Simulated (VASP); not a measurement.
# Which native defect does GaS form most easily?, part 6 of 17

Aim: formation energies of the vacancies and antisites of GaS, in the two limits of its composition. The start is a cell from a database of measured crystal structures.

VASP 6.6.1, plane waves and PAW; the level of theory is named at each step.

So far. Step 6 (Reference Ga): The run ended after 6 ionic steps, 0.052 eV below its first step, once forces and stress met EDIFFG = -0.02. Step 6 (Reference Ga): Energy at zero smearing: -11.63362 eV.

### 7. Relaxing the atoms

This step: PBE; plane waves and PAW (S) (VASP 6.6.1).

System of this step: S8. The cell holds 8 atoms: 8 S. Its edges and angles: a = 14.000 Å, b = 14.500 Å, c = 11.000 Å, α = 90.0°, β = 90.0°, γ = 90.0°. Vacuum lies along a, b and c.

The reference for S is the S8 molecule, relaxed in a box at the cutoff of the large cell.

Contents of INCAR:

```
SYSTEM = S
PREC = Normal
ENCUT = 300
EDIFF = 1E-05
NELM = 120
ISMEAR = 0
SIGMA = 0.01
LREAL = Auto
ALGO = Fast
GGA = PE
NBANDS = 32
LORBIT = 11
LWAVE = .FALSE.
LCHARG = .FALSE.
NCORE = 8
IBRION = 2
NSW = 30
ISIF = 2
EDIFFG = -0.03
POTIM = 0.4
MAXMIX = 40
ISYM = 0
```

Contents of POSCAR:

```
S
1.0
   14.0000000000      0.0000000000      0.0000000000
    0.0000000000     14.5000000000      0.0000000000
    0.0000000000      0.0000000000     11.0000000000
S
8
Direct
    0.6692857100      0.5000000000      0.5454545500
    0.6197030800      0.6155753800      0.4545454500
    0.5000000000      0.6634482800      0.5454545500
    0.3802969200      0.6155753800      0.4545454500
    0.3307142900      0.5000000000      0.5454545500
    0.3802969200      0.3844246200      0.4545454500
    0.5000000000      0.3365517200      0.5454545500
    0.6197030800      0.3844246200      0.4545454500
```

Contents of KPOINTS:

```
Automatic mesh
0
Gamma
1 1 1
0 0 0
```

The projector-augmented-wave data sets are S (PBE family, release 64).

Started as:

```
mpirun -np 8 vasp_gam
```

Output:

```text
[banner, memory and clock lines left out]
running    8 mpi-ranks, on    1 nodes
 distrk:  each k-point on    8 cores,    1 groups
 distr:  one band on    8 cores,    1 groups

 POSCAR found type information on POSCAR S
 POSCAR found :  1 types and       8 ions
 [... a notice as in an earlier step ...]

 [... a notice as in an earlier step ...]

 LDA part: xc-table for (Slater+PW92), standard interpolation
 POSCAR, INCAR and KPOINTS ok, starting setup
 FFT: planning ... GRIDC
 FFT: planning ... GRID_SOFT
 FFT: planning ... GRID
 WAVECAR not read
 entering main loop
       N       E                     dE             d eps       ncg     rms          rms(c)
DAV:   1     0.379431648954E+03    0.37943E+03   -0.10527E+04    80   0.624E+02
DAV:   2     0.764835121050E+02   -0.30295E+03   -0.28868E+03   120   0.130E+02
DAV:   3    -0.260380898683E+02   -0.10252E+03   -0.10207E+03    88   0.862E+01
DAV:   4    -0.331214503505E+02   -0.70834E+01   -0.69824E+01    80   0.276E+01
DAV:   5    -0.332386392829E+02   -0.11719E+00   -0.11573E+00    88   0.383E+00    0.301E+01
RMM:   6    -0.329761464099E+02    0.26249E+00   -0.12619E-01    64   0.157E+00    0.179E+01
RMM:   7    -0.328598094280E+02    0.11634E+00   -0.35454E-01    64   0.248E+00    0.479E-01
RMM:   8    -0.328632304085E+02   -0.34210E-02   -0.38969E-02    67   0.100E+00    0.346E-01
RMM:   9    -0.328652202345E+02   -0.19898E-02   -0.11321E-02    72   0.453E-01    0.858E-02
RMM:  10    -0.328659572293E+02   -0.73699E-03   -0.16902E-03    75   0.196E-01    0.949E-02
RMM:  11    -0.328674628920E+02   -0.15057E-02   -0.51277E-04    65   0.909E-02    0.115E-01
RMM:  12    -0.328677006452E+02   -0.23775E-03   -0.16536E-04    62   0.456E-02    0.371E-02
RMM:  13    -0.328687108998E+02   -0.10103E-02   -0.35268E-04    57   0.526E-02    0.439E-02
RMM:  14    -0.328688263263E+02   -0.11543E-03   -0.56923E-05    55   0.273E-02    0.312E-02
RMM:  15    -0.328689754824E+02   -0.14916E-03   -0.20773E-05    44   0.156E-02    0.299E-02
RMM:  16    -0.328693817616E+02   -0.40628E-03   -0.34654E-05    47   0.168E-02    0.420E-03
RMM:  17    -0.328694931420E+02   -0.11138E-03   -0.84629E-06    40   0.917E-03    0.558E-03
RMM:  18    -0.328696255106E+02   -0.13237E-03   -0.12145E-05    35   0.840E-03    0.428E-03
RMM:  19    -0.328696439378E+02   -0.18427E-04   -0.24710E-06    27   0.495E-03    0.214E-03
RMM:  20    -0.328696647129E+02   -0.20775E-04   -0.23624E-06    27   0.497E-03    0.423E-04
RMM:  21    -0.328696693105E+02   -0.45975E-05   -0.92460E-07    24   0.400E-03
   1 F= -.32869669E+02 E0= -.32869669E+02  d E =-.328697E+02
 curvature:   0.00 expect dE= 0.000E+00 dE for cont linesearch  0.000E+00
 trial: gam= 0.00000 g(F)=  0.270E-01 g(S)=  0.000E+00 ort = 0.000E+00 (trialstep = 0.100E+01)
 search vector abs. value=  0.270E-01
 bond charge predicted
       N       E                     dE             d eps       ncg     rms          rms(c)
DAV:   1    -0.328783871623E+02   -0.87224E-02   -0.11102E+00    80   0.436E+00    0.105E+00
RMM:   2    -0.328822749883E+02   -0.38878E-02   -0.65759E-02    64   0.127E+00    0.102E+00
RMM:   3    -0.328836157734E+02   -0.13408E-02   -0.14182E-02    65   0.620E-01    0.221E-01
RMM:   4    -0.328834439729E+02    0.17180E-03   -0.25142E-03    68   0.278E-01    0.122E-01
RMM:   5    -0.328833893797E+02    0.54593E-04   -0.71209E-04    64   0.135E-01    0.103E-01
RMM:   6    -0.328837340537E+02   -0.34467E-03   -0.35270E-04    67   0.817E-02    0.335E-02
RMM:   7    -0.328839140558E+02   -0.18000E-03   -0.66048E-05    61   0.413E-02    0.182E-02
RMM:   8    -0.328840123783E+02   -0.98323E-04   -0.44024E-05    54   0.260E-02    0.101E-02
RMM:   9    -0.328840912741E+02   -0.78896E-04   -0.11600E-05    41   0.150E-02    0.284E-03
RMM:  10    -0.328841131796E+02   -0.21905E-04   -0.43555E-06    39   0.817E-03    0.319E-03
RMM:  11    -0.328841487929E+02   -0.35613E-04   -0.79361E-06    41   0.740E-03    0.258E-03
RMM:  12    -0.328841597366E+02   -0.10944E-04   -0.19767E-06    22   0.446E-03    0.183E-03
RMM:  13    -0.328841649805E+02   -0.52438E-05   -0.17566E-06    26   0.434E-03
   2 F= -.32884165E+02 E0= -.32884165E+02  d E =-.144957E-01
[...]
3 F= -.32884243E+02 E0= -.32884243E+02  d E =-.145736E-01
[...]
4 F= -.32885547E+02 E0= -.32885547E+02  d E =-.130434E-02
 ZBRENT: can't locate minimum, use default step
 trial-energy change:   -0.001304  1 .order   -0.001266   -0.001422   -0.001109
 step:   4.0617(harm=  4.6213)  dis= 0.01048  next Energy=   -32.887478 (dE=-0.324E-02)
 bond charge predicted
       N       E                     dE             d eps       ncg     rms          rms(c)
DAV:   1    -0.328843301069E+02    0.12166E-02   -0.61390E-01    64   0.311E+00    0.416E-01
RMM:   2    -0.328866381115E+02   -0.23080E-02   -0.27564E-02    64   0.842E-01    0.288E-01
RMM:   3    -0.328872276135E+02   -0.58950E-03   -0.70075E-03    65   0.424E-01    0.154E-01
RMM:   4    -0.328874193987E+02   -0.19179E-03   -0.20936E-03    82   0.202E-01    0.193E-01
RMM:   5    -0.328874188398E+02    0.55894E-06   -0.98994E-05    55   0.456E-02
   5 F= -.32887419E+02 E0= -.32887419E+02  d E =-.317597E-02
 curvature:  -2.39 expect dE=-0.546E-04 dE for cont linesearch -0.179E-04
 trial: gam=-0.05221 g(F)=  0.228E-04 g(S)=  0.000E+00 ort = 0.105E-03 (trialstep = 0.162E+01)
 search vector abs. value=  0.159E-04
 reached required accuracy - stopping structural energy minimisation
```

The job ended after 12 s (8 MPI ranks of Intel Xeon Platinum 8259CL at 2.50GHz (Skylake/Cascade Lake), shared host; peak memory 1.3 GiB).

From OUTCAR (step 7):

```text
   k-points           NKPTS =      1   k-points in BZ     NKDIM =      1   number of bands    NBANDS=     32

   ENCUT  =  300.0 eV  22.05 Ry    4.70 a.u.  19.77 20.48 15.53*2*pi/ulx,y,z

   NELECT =      48.0000    total number of electrons

 E-fermi :  -5.7081

 k-point     1 :       0.0000    0.0000    0.0000
  band No.  band energies     occupation
    ...
     20      -6.1388      2.00000
     21      -6.1370      2.00000
     22      -5.8955      2.00000
     23      -5.8948      2.00000
     24      -5.7559      2.00000
     25      -2.4494      0.00000
     26      -2.4461      0.00000
     27      -2.0963      0.00000
     28      -1.2139      0.00000
     29      -1.2138      0.00000
    ...

  Total       -0.4569523     -0.4315119     -0.5786811      0.0009922     -0.0008879      0.0002093
  in kB       -0.3278632     -0.3096098     -0.4152037      0.0007119     -0.0006371      0.0001502
  external PRESSURE =      -0.3508922 kB  Pullay stress =       0.0000000 kB

 POSITION                                       TOTAL-FORCE (eV/Angst)
 -----------------------------------------------------------------------------------
      9.37941      7.24999      5.98450         0.006524      0.000033      0.006216
      8.68231      8.93156      5.01577         0.001240      0.007073      0.001979
      7.00000      9.62913      5.98395         0.000063      0.000437     -0.010082
      5.31768      8.93157      5.01577        -0.001275      0.007094      0.001885
      4.62059      7.25000      5.98450        -0.006566     -0.000094      0.006248
      5.31769      5.56844      5.01577        -0.001161     -0.007136      0.001996
      7.00000      4.87087      5.98396        -0.000029     -0.000403     -0.010198
      8.68232      5.56844      5.01577         0.001203     -0.007005      0.001957
 -----------------------------------------------------------------------------------
    total drift:                                0.000048     -0.000178      0.004644

  FREE ENERGIE OF THE ION-ELECTRON SYSTEM (eV)
  ---------------------------------------------------
  free  energy   TOTEN  =       -32.8874188398 eV

  energy  without entropy=      -32.8874188398  energy(sigma->0) =      -32.88741884

[... 1 part as in an earlier step ...]

[... 7 further parts left out ...]
```

The steps of the relaxation:

```
step  energy less that of the first step (eV)  largest force (eV/Å)
   1                                   0.0000                0.3010
   2                                  -0.0145                0.0664
   3                                  -0.0146                0.0691
   4                                  -0.0159                0.0532
   5                                  -0.0177                0.0102
```

The atoms that moved most (Å):

```
atom      dx      dy      dz  length
  S3   0.000   0.009  -0.016   0.018
  S7   0.000  -0.009  -0.016   0.018
  S5  -0.009   0.000  -0.015   0.018
  S1   0.009   0.000  -0.015   0.018
  S8   0.006  -0.006   0.016   0.018
  S4  -0.006   0.006   0.016   0.018
  S2   0.006   0.006   0.016   0.018
  S6  -0.006  -0.006   0.016   0.018
```

The relaxed structure:

```xyz
8
Lattice="14.0000 0.0000 0.0000 0.0000 14.5000 0.0000 0.0000 0.0000 11.0000" Properties=species:S:1:pos:R:3
S     9.3794    7.2500    5.9845
S     8.6823    8.9316    5.0158
S     7.0000    9.6291    5.9840
S     5.3177    8.9316    5.0158
S     4.6206    7.2500    5.9845
S     5.3177    5.5684    5.0158
S     7.0000    4.8709    5.9840
S     8.6823    5.5684    5.0158
```

This step gave:

```yaml
electronic_cycles: 49
electrons: 48
free_energy_toten: -32.89 eV
gap_between_the_highest_filled_and_lowest_empty_level: 3.306 eV
```

The run ended after 5 ionic steps, 0.018 eV below its first step, once the forces on the free atoms met EDIFFG = -0.03.

Energy at zero smearing: -32.88742 eV.

[end of part 6 of 17]

[Lines on the potential files, build, host, timing and source positions are cut from VASP's logs without a mark.]

[Logs are printed without paths, hosts, clocks, repeated set-up lines and the standing remarks that a program may print on its own settings, such as how far it seeks lower states.]

[Hosts, paths, dates, database ids (printed as entryN), source tags and the programs' standing remarks are cut or masked in the printed files.]

[In band tables of VASP the shares of atoms and orbitals are scaled to a sum of 1 inside the atoms' spheres.]

[Runs that stopped without an error message from VASP are left out.]
